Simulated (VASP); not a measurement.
# Which native defect does GaS form most easily?, part 12 of 17

Aim: formation energies of the vacancies and antisites of GaS, in the two limits of its composition. The start is a cell from a database of measured crystal structures.

VASP 6.6.1, plane waves and PAW; the level of theory is named at each step.

So far, formation energy of the neutral defect (eV): step 13 (energies of this defect, 31 atoms, defect vacancy, element …) 3.34.

### 15. The defect cell, 31 atoms, charge 1, defect S vacancy

This step: PBE, spin-polarised, with small moments to start from; plane waves and PAW (Ga, S) (VASP 6.6.1).

This cell carries charge +1, set by NELECT and balanced by a uniform background.

Contents of INCAR:

```
SYSTEM = Ga16S15
PREC = Normal
ENCUT = 300
EDIFF = 1E-05
NELM = 120
ISMEAR = 0
SIGMA = 0.05
LREAL = Auto
ALGO = Fast
GGA = PE
NELECT = 137
ISPIN = 2
MAGMOM = 0 0 0 0 0.6 0.6 0.6 0 0 0 0 0 0 0 0 0 0 0.6 0 0 0 0 0 0 0 0 0 0 0 0 0
LORBIT = 11
LWAVE = True
LCHARG = .FALSE.
NCORE = 8
IBRION = 2
NSW = 50
ISIF = 2
EDIFFG = -0.03
POTIM = 0.4
MAXMIX = 40
ISYM = 0
```

Contents of POSCAR:

```
Ga16S15
1.0
    7.2862163590      0.0000000000      0.0000000000
   -3.6431081796      6.3100484646      0.0000000000
    0.0000000000      0.0000000000     17.0378239567
Ga S
16 15
Direct
    0.3333333300      0.1666666700      0.8226865200
    0.3333333300      0.6666666700      0.8226865200
    0.8333333300      0.1666666700      0.8226865200
    0.8333333300      0.6666666700      0.8226865200
    0.1632471500      0.3325588100      0.3218376100
    0.1692267600      0.8335221800      0.3221715700
    0.6628358800      0.3321105600      0.3227008600
    0.6666666700      0.8333333300      0.3226865200
    0.3333333300      0.1666666700      0.6773134800
    0.3333333300      0.6666666700      0.6773134800
    0.8333333300      0.1666666700      0.6773134800
    0.8333333300      0.6666666700      0.6773134800
    0.1666666700      0.3333333300      0.1773134800
    0.1666666700      0.8333333300      0.1773134800
    0.6666666700      0.3333333300      0.1773134800
    0.6666666700      0.8333333300      0.1773134800
    0.3333333300      0.6666666700      0.3866971200
    0.8333333300      0.1666666700      0.3866971200
    0.8333333300      0.6666666700      0.3866971200
    0.1666666700      0.3333333300      0.8866971200
    0.1666666700      0.8333333300      0.8866971200
    0.6666666700      0.3333333300      0.8866971200
    0.6666666700      0.8333333300      0.8866971200
    0.3333333300      0.1666666700      0.1133028800
    0.3333333300      0.6666666700      0.1133028800
    0.8333333300      0.1666666700      0.1133028800
    0.8333333300      0.6666666700      0.1133028800
    0.1666666700      0.3333333300      0.6133028800
    0.1666666700      0.8333333300      0.6133028800
    0.6666666700      0.3333333300      0.6133028800
    0.6666666700      0.8333333300      0.6133028800
```

Contents of KPOINTS:

```
Automatic mesh
0
Gamma
2 2 1
0 0 0
```

PAW data sets: Ga and S (PBE family, release 64).

Started as:

```
mpirun -np 8 vasp_std
```

Output:

```text
[... set-up lines as in an earlier step ...]
 entering main loop
       N       E                     dE             d eps       ncg     rms          rms(c)
DAV:   1     0.578666889214E+03    0.57867E+03   -0.38963E+04  1376   0.851E+02
DAV:   2    -0.639841836383E+02   -0.64265E+03   -0.62236E+03  1749   0.186E+02
DAV:   3    -0.129008420012E+03   -0.65024E+02   -0.64346E+02  1584   0.643E+01
DAV:   4    -0.131390108026E+03   -0.23817E+01   -0.23676E+01  1784   0.131E+01
DAV:   5    -0.131446262673E+03   -0.56155E-01   -0.56006E-01  1667   0.214E+00BRMIX: very serious problems
 the old and the new charge density differ
 old charge density:   138.00000 new  136.99999
    0.246E+01
RMM:   6    -0.127514902359E+03    0.39314E+01   -0.76717E+00  1360   0.552E+00    0.157E+01
RMM:   7    -0.127524936106E+03   -0.10034E-01   -0.88759E+00  1408   0.568E+00    0.496E+00
RMM:   8    -0.127195665380E+03    0.32927E+00   -0.12805E+00  1363   0.275E+00    0.238E+00
RMM:   9    -0.127238185117E+03   -0.42520E-01   -0.63203E-01  1369   0.167E+00    0.980E-01
[...]
2 F= -.12718232E+03 E0= -.12717844E+03  d E =-.393054E-01  mag=     0.8088
   3 F= -.12718455E+03 E0= -.12718078E+03  d E =-.415414E-01  mag=     0.8145
   5 F= -.12719383E+03 E0= -.12719044E+03  d E =-.927319E-02  mag=     0.8255
   7 F= -.12720114E+03 E0= -.12719772E+03  d E =-.731241E-02  mag=     0.8179
   9 F= -.12720587E+03 E0= -.12720247E+03  d E =-.473299E-02  mag=     0.8205
  11 F= -.12721108E+03 E0= -.12720744E+03  d E =-.520907E-02  mag=     0.8170
  13 F= -.12722060E+03 E0= -.12721642E+03  d E =-.952549E-02  mag=     0.7931
  15 F= -.12722898E+03 E0= -.12722449E+03  d E =-.837931E-02  mag=     0.7816
  17 F= -.12724167E+03 E0= -.12723692E+03  d E =-.651179E-02  mag=     0.7696
  19 F= -.12725183E+03 E0= -.12724710E+03  d E =-.565872E-02  mag=     0.7687
  21 F= -.12725961E+03 E0= -.12725488E+03  d E =-.571030E-02  mag=     0.7695
  23 F= -.12726613E+03 E0= -.12726155E+03  d E =-.445575E-02  mag=     0.7751
  25 F= -.12726660E+03 E0= -.12726210E+03  d E =-.492959E-02  mag=     0.7780
  26 F= -.12726774E+03 E0= -.12726331E+03  d E =-.113519E-02  mag=     0.7817
 trial-energy change:   -0.001135  1 .order   -0.001101   -0.002202   -0.000001
 step:   2.2892(harm=  2.2892)  dis= 0.00492  next Energy=  -127.267703 (dE=-0.110E-02)
 reached required accuracy - stopping structural energy minimisation
 writing wavefunctions
```

Wall time 4.7 min (8 MPI ranks of Intel Xeon Platinum 8259CL at 2.50GHz (Skylake/Cascade Lake), shared host); peak memory 1.2 GiB; 37 min of CPU time.

From OUTCAR (step 15):

```text
  Total       -4.6548607     -4.6665803     -7.8528978      0.0132046     -0.0084096      0.0047010
  in kB       -9.5206891     -9.5446596    -16.0617049      0.0270076     -0.0172003      0.0096151
  external PRESSURE =     -11.7090179 kB  Pullay stress =       0.0000000 kB

 POSITION                                       TOTAL-FORCE (eV/Angst)
 -----------------------------------------------------------------------------------
      1.82099      1.05152     14.01816        -0.000309     -0.000294     -0.021887
     -0.00011      4.20675     14.01669        -0.000210      0.000423     -0.021983
      5.46401      1.05097     14.01671         0.001014     -0.000649     -0.020894
      3.64201      4.20675     14.01665        -0.000333      0.001527     -0.019972
     -0.28354      2.27073      5.41767        -0.011849     -0.012566      0.005187
     -1.82532      4.92306      5.41447         0.010821     -0.000226      0.004097
      3.94185      2.27187      5.40983        -0.021162      0.018877      0.005204
      1.81957      5.25866      5.54907         0.010148     -0.007294     -0.024692
      1.82112      1.05153     11.54076        -0.000326      0.000571      0.010505
     -0.00064      4.20651     11.53839         0.000129      0.000018      0.011411
      5.46406      1.05151     11.53848         0.000604     -0.000006      0.012265
      3.64252      4.20653     11.53852        -0.000123      0.000377      0.011572
     -0.02816      2.11784      2.96754         0.011747     -0.003046     -0.020593
     -1.82581      5.22711      2.96526         0.000026      0.012317     -0.001932
[...]
-----------------------------------------------------------------------------------
    total drift:                                0.018871      0.003099      0.053872

  FREE ENERGIE OF THE ION-ELECTRON SYSTEM (eV)
  ---------------------------------------------------
  free  energy   TOTEN  =      -127.2677363898 eV

  energy  without entropy=     -127.2588865962  energy(sigma->0) =     -127.26331149

 magnetization (x)
# of ion       s       p       d       tot
------------------------------------------
    1        0.000   0.001   0.000   0.001
    2        0.000   0.001   0.000   0.001
    3        0.000   0.001   0.000   0.001
    4        0.000   0.001   0.000   0.001
    5        0.016   0.102   0.003   0.121
    6        0.016   0.102   0.003   0.121
    7        0.015   0.102   0.003   0.121
    8        0.000  -0.000   0.001   0.001
    9        0.000   0.001   0.000   0.001
   10        0.000   0.001   0.000   0.001
   11        0.000   0.001   0.000   0.001
   12        0.000   0.001   0.000   0.001
   13       -0.002  -0.001   0.004   0.001
[...]
--------------------------------------------------
tot          0.047   0.355   0.022   0.424

[... 3 parts as in an earlier step ...]

[... 1 further part left out ...]
[key lines of the parts left out:]
E-fermi :   1.3306
```

Spin moment in the PAW sphere by element, in μB:

```
element  atoms   mean  spread (r.m.s.)  least  largest
     Ga     16  0.023            0.047  0.000    0.121
      S     15  0.004            0.001  0.002    0.007
```

The atoms nearest the centre:

| atom | distance (Å) | spin moment in the PAW sphere (μB) |
| --- | --- | --- |
| Ga5 | 2.70 | 0.121 |
| Ga6 | 2.71 | 0.121 |
| Ga7 | 2.72 | 0.121 |
| S19 | 3.64 | 0.003 |
| S17 | 3.64 | 0.002 |
| S18 | 3.64 | 0.002 |
| Ga13 | 4.20 | 0.001 |
| Ga15 | 4.20 | 0.000 |
| Ga14 | 4.21 | 0.000 |
| Ga8 | 4.33 | 0.001 |
| S30 | 4.40 | 0.003 |
| S29 | 4.40 | 0.003 |
| S28 | 4.40 | 0.003 |
| S24 | 4.62 | 0.004 |

The run ended after 26 ionic steps, 0.125 eV below its first step, once the forces on the free atoms met EDIFFG = -0.03.

The 3 first neighbours (Ga) lie 2.37 Å from the site in the perfect crystal and 2.70 Å on average after the relaxation (+14.2 %).

Levels at the Fermi energy are partly filled: the carrier is shared among close levels or spread over a band.

### 16. Relaxing the defect, 31 atoms, charge 2, defect S vacancy

This step: PBE; plane waves and PAW (Ga, S) (VASP 6.6.1).

This cell carries charge +2, set by NELECT and balanced by a uniform background.

Changes to INCAR since step 15:

```diff
@@ -10,5 +10,3 @@
 GGA = PE
-NELECT = 137
-ISPIN = 2
-MAGMOM = 0 0 0 0 0.6 0.6 0.6 0 0 0 0 0 0 0 0 0 0 0.6 0 0 0 0 0 0 0 0 0 0 0 0 0
+NELECT = 136
 LORBIT = 11
```

Changes to POSCAR since step 15:

```diff
@@ -12,5 +12,5 @@
     0.8333333300      0.6666666700      0.8226865200
-    0.1632471500      0.3325588100      0.3218376100
-    0.1692267600      0.8335221800      0.3221715700
-    0.6628358800      0.3321105600      0.3227008600
+    0.1634297200      0.3295672100      0.3234876100
+    0.1675544700      0.8359258100      0.3216174000
+    0.6650677800      0.3290911800      0.3241681700
     0.6666666700      0.8333333300      0.3226865200
```

KPOINTS is that of step 15.

Started as:

```
mpirun -np 8 vasp_std
```

Output:

```text
[... set-up lines as in an earlier step ...]
 entering main loop
       N       E                     dE             d eps       ncg     rms          rms(c)
DAV:   1     0.571809016895E+03    0.57181E+03   -0.38788E+04   680   0.856E+02
DAV:   2    -0.659442506918E+02   -0.63775E+03   -0.61822E+03   864   0.186E+02
DAV:   3    -0.130552407893E+03   -0.64608E+02   -0.63941E+02   784   0.647E+01
DAV:   4    -0.132864969350E+03   -0.23126E+01   -0.23006E+01   888   0.131E+01
DAV:   5    -0.132913936430E+03   -0.48967E-01   -0.48828E-01   824   0.208E+00BRMIX: very serious problems
 the old and the new charge density differ
 old charge density:   138.00000 new  135.99999
    0.243E+01
RMM:   6    -0.128645787256E+03    0.42681E+01   -0.76427E+00   672   0.540E+00    0.155E+01
RMM:   7    -0.129919568525E+03   -0.12738E+01   -0.82799E+00   681   0.520E+00    0.650E+00
RMM:   8    -0.128709888717E+03    0.12097E+01   -0.74117E-01   679   0.226E+00    0.515E+00
RMM:   9    -0.128987013338E+03   -0.27712E+00   -0.34205E+00   804   0.304E+00    0.240E+00
[...]
[... from here on, the cycles between the ionic steps are left out ...]
   2 F= -.12841319E+03 E0= -.12839717E+03  d E =-.116595E+00
   3 F= -.12842179E+03 E0= -.12840565E+03  d E =-.125202E+00
   4 F= -.12844545E+03 E0= -.12842920E+03  d E =-.236529E-01
   5 F= -.12848428E+03 E0= -.12846930E+03  d E =-.624880E-01
   6 F= -.12850639E+03 E0= -.12849110E+03  d E =-.221053E-01
   7 F= -.12854034E+03 E0= -.12852355E+03  d E =-.560619E-01
   8 F= -.12854390E+03 E0= -.12852810E+03  d E =-.596233E-01
   9 F= -.12855814E+03 E0= -.12854231E+03  d E =-.142413E-01
  10 F= -.12856204E+03 E0= -.12854668E+03  d E =-.181405E-01
  11 F= -.12856953E+03 E0= -.12855426E+03  d E =-.748970E-02
  12 F= -.12857257E+03 E0= -.12855713E+03  d E =-.105253E-01
  13 F= -.12857271E+03 E0= -.12855727E+03  d E =-.106614E-01
  14 F= -.12857835E+03 E0= -.12856243E+03  d E =-.564308E-02
  15 F= -.12857924E+03 E0= -.12856306E+03  d E =-.653401E-02
  16 F= -.12858123E+03 E0= -.12856526E+03  d E =-.199447E-02
  17 F= -.12858122E+03 E0= -.12856524E+03  d E =-.198483E-02
  18 F= -.12858195E+03 E0= -.12856583E+03  d E =-.724378E-03
 trial-energy change:   -0.000724  1 .order   -0.000761   -0.001129   -0.000392
 step:   3.2412(harm=  3.2412)  dis= 0.01289  next Energy=  -128.582089 (dE=-0.865E-03)
 reached required accuracy - stopping structural energy minimisation
 writing wavefunctions
```

The job ended after 1.7 min (8 MPI ranks; peak memory 1.1 GiB; 13 min of CPU time).

OUTCAR, selected parts (step 16):

```text
  Total       -9.8568705     -9.8030970    -15.8814219     -0.0141126      0.0082118      0.0013422
  in kB      -20.1604744    -20.0504903    -32.4826222     -0.0288649      0.0167957      0.0027452
  external PRESSURE =     -24.2311956 kB  Pullay stress =       0.0000000 kB

 POSITION                                       TOTAL-FORCE (eV/Angst)
 -----------------------------------------------------------------------------------
      1.82151      1.05158     14.02392         0.000058      0.000039     -0.000691
      0.00067      4.20719     14.02613         0.001482      0.000839     -0.002694
      5.46464      1.05080     14.02611        -0.000047     -0.001634     -0.002459
      3.64233      4.20729     14.02607        -0.001411      0.000682     -0.002540
     -0.20404      2.21558      5.43620         0.014042      0.001138      0.004242
     -1.82263      5.01958      5.43329        -0.000085      0.012208      0.002301
      3.84438      2.21510      5.43691        -0.011491      0.001025      0.005668
      1.82088      5.25562      5.55575         0.000163     -0.004380     -0.009576
      1.82151      1.05154     11.53884        -0.000027      0.000501     -0.003708
     -0.00003      4.20683     11.53661        -0.000076     -0.000684     -0.003103
      5.46462      1.05163     11.53659         0.000217      0.000531     -0.003405
      3.64313      4.20679     11.53658        -0.000144     -0.000286     -0.003260
     -0.00173      2.10180      2.94118        -0.012463      0.006030      0.005066
     -1.82191      5.25905      2.93896        -0.000881     -0.017774      0.016182
[...]
-----------------------------------------------------------------------------------
    total drift:                               -0.001208      0.002456      0.057111

  FREE ENERGIE OF THE ION-ELECTRON SYSTEM (eV)
  ---------------------------------------------------
  free  energy   TOTEN  =      -128.5819485545 eV

  energy  without entropy=     -128.5497084859  energy(sigma->0) =     -128.56582852

[... 2 parts as in an earlier step ...]

[... 2 further parts left out ...]
[key lines of the parts left out:]
E-fermi :   1.3484
```

The run ended after 18 ionic steps, 0.285 eV below its first step, once the forces on the free atoms met EDIFFG = -0.03.

The 3 first neighbours (Ga) lie 2.37 Å from the site in the perfect crystal and 2.61 Å on average after the relaxation (+10.0 %).

### 17. This defect's formation energies, 31 atoms, defect vacancy, element S

This step: point defect, PBE; plane waves and PAW (VASP 6.6.1).

No new run; the numbers come from the runs before.

This step gave:

| Quantity | Value |
| --- | --- |
| formation energy of the neutral defect | 2.726 eV |

The formation energy is the energy of the relaxed defect cell less that of the perfect cell, with each removed atom booked to its reference and each added atom taken from it. For charge q, q times the Fermi level (the perfect cell's valence-band top plus E_F) and an image-charge term are added.

References, in eV an atom: Ga -2.908 (crystal Cmce) and S -4.111 (S8 molecule). They were run at the supercell's cutoff and functional, without U, and count both elements from their own phases.

Atoms lie up to 0.64 Å apart between the charge states, so they relaxed to different structures, or to copies of one under the host's symmetry, and each may be only a local minimum.

By charge state:

| charge | formation energy, Fermi level at the valence-band top (eV) | of which image charge (eV) | shift of the far core potentials (eV) | moment (μB) | largest move from the displaced start (Å) |
| --- | --- | --- | --- | --- | --- |
| 0 | 2.726 | 0.000 | -0.286 | no spin | 0.32 |
| +1 | 2.868 | 0.124 | 0.223 | 0.78 | 0.38 |

The image-charge term is the point-charge Madelung energy over a dielectric constant of 7.86 (electrons and ions), scaled by 1 − (1 − 1/ε)/3. The potential shift aligns the single-particle levels and is not added to the energies; levels within 0.4 eV of an edge, or in cells whose shift exceeds 0.2 eV, are left out, since at this cell size they may be band states; some may be the defect's own. The shift reaches 0.29 eV here; since it is left out, levels between charges can be wrong by as much, and with them the order of the charges.

Levels between neighbouring charges run, above the valence-band top: (+1/0) at -0.14 eV. The gap of the perfect cell on its mesh is 1.87 eV; a level outside it means that one of its two charges is never the lower one for a Fermi level in the gap.

[end of part 12 of 17]

[Lines on the potential files, build, host, timing and source positions are cut from VASP's logs without a mark.]

[Logs are printed without paths, hosts, clocks, repeated set-up lines and the standing remarks that a program may print on its own settings, such as how far it seeks lower states.]

[Hosts, paths, dates, database ids (printed as entryN), source tags and the programs' standing remarks are cut or masked in the printed files.]

[In band tables of VASP the shares of atoms and orbitals are scaled to a sum of 1 inside the atoms' spheres.]

[Runs that stopped without an error message from VASP are left out.]
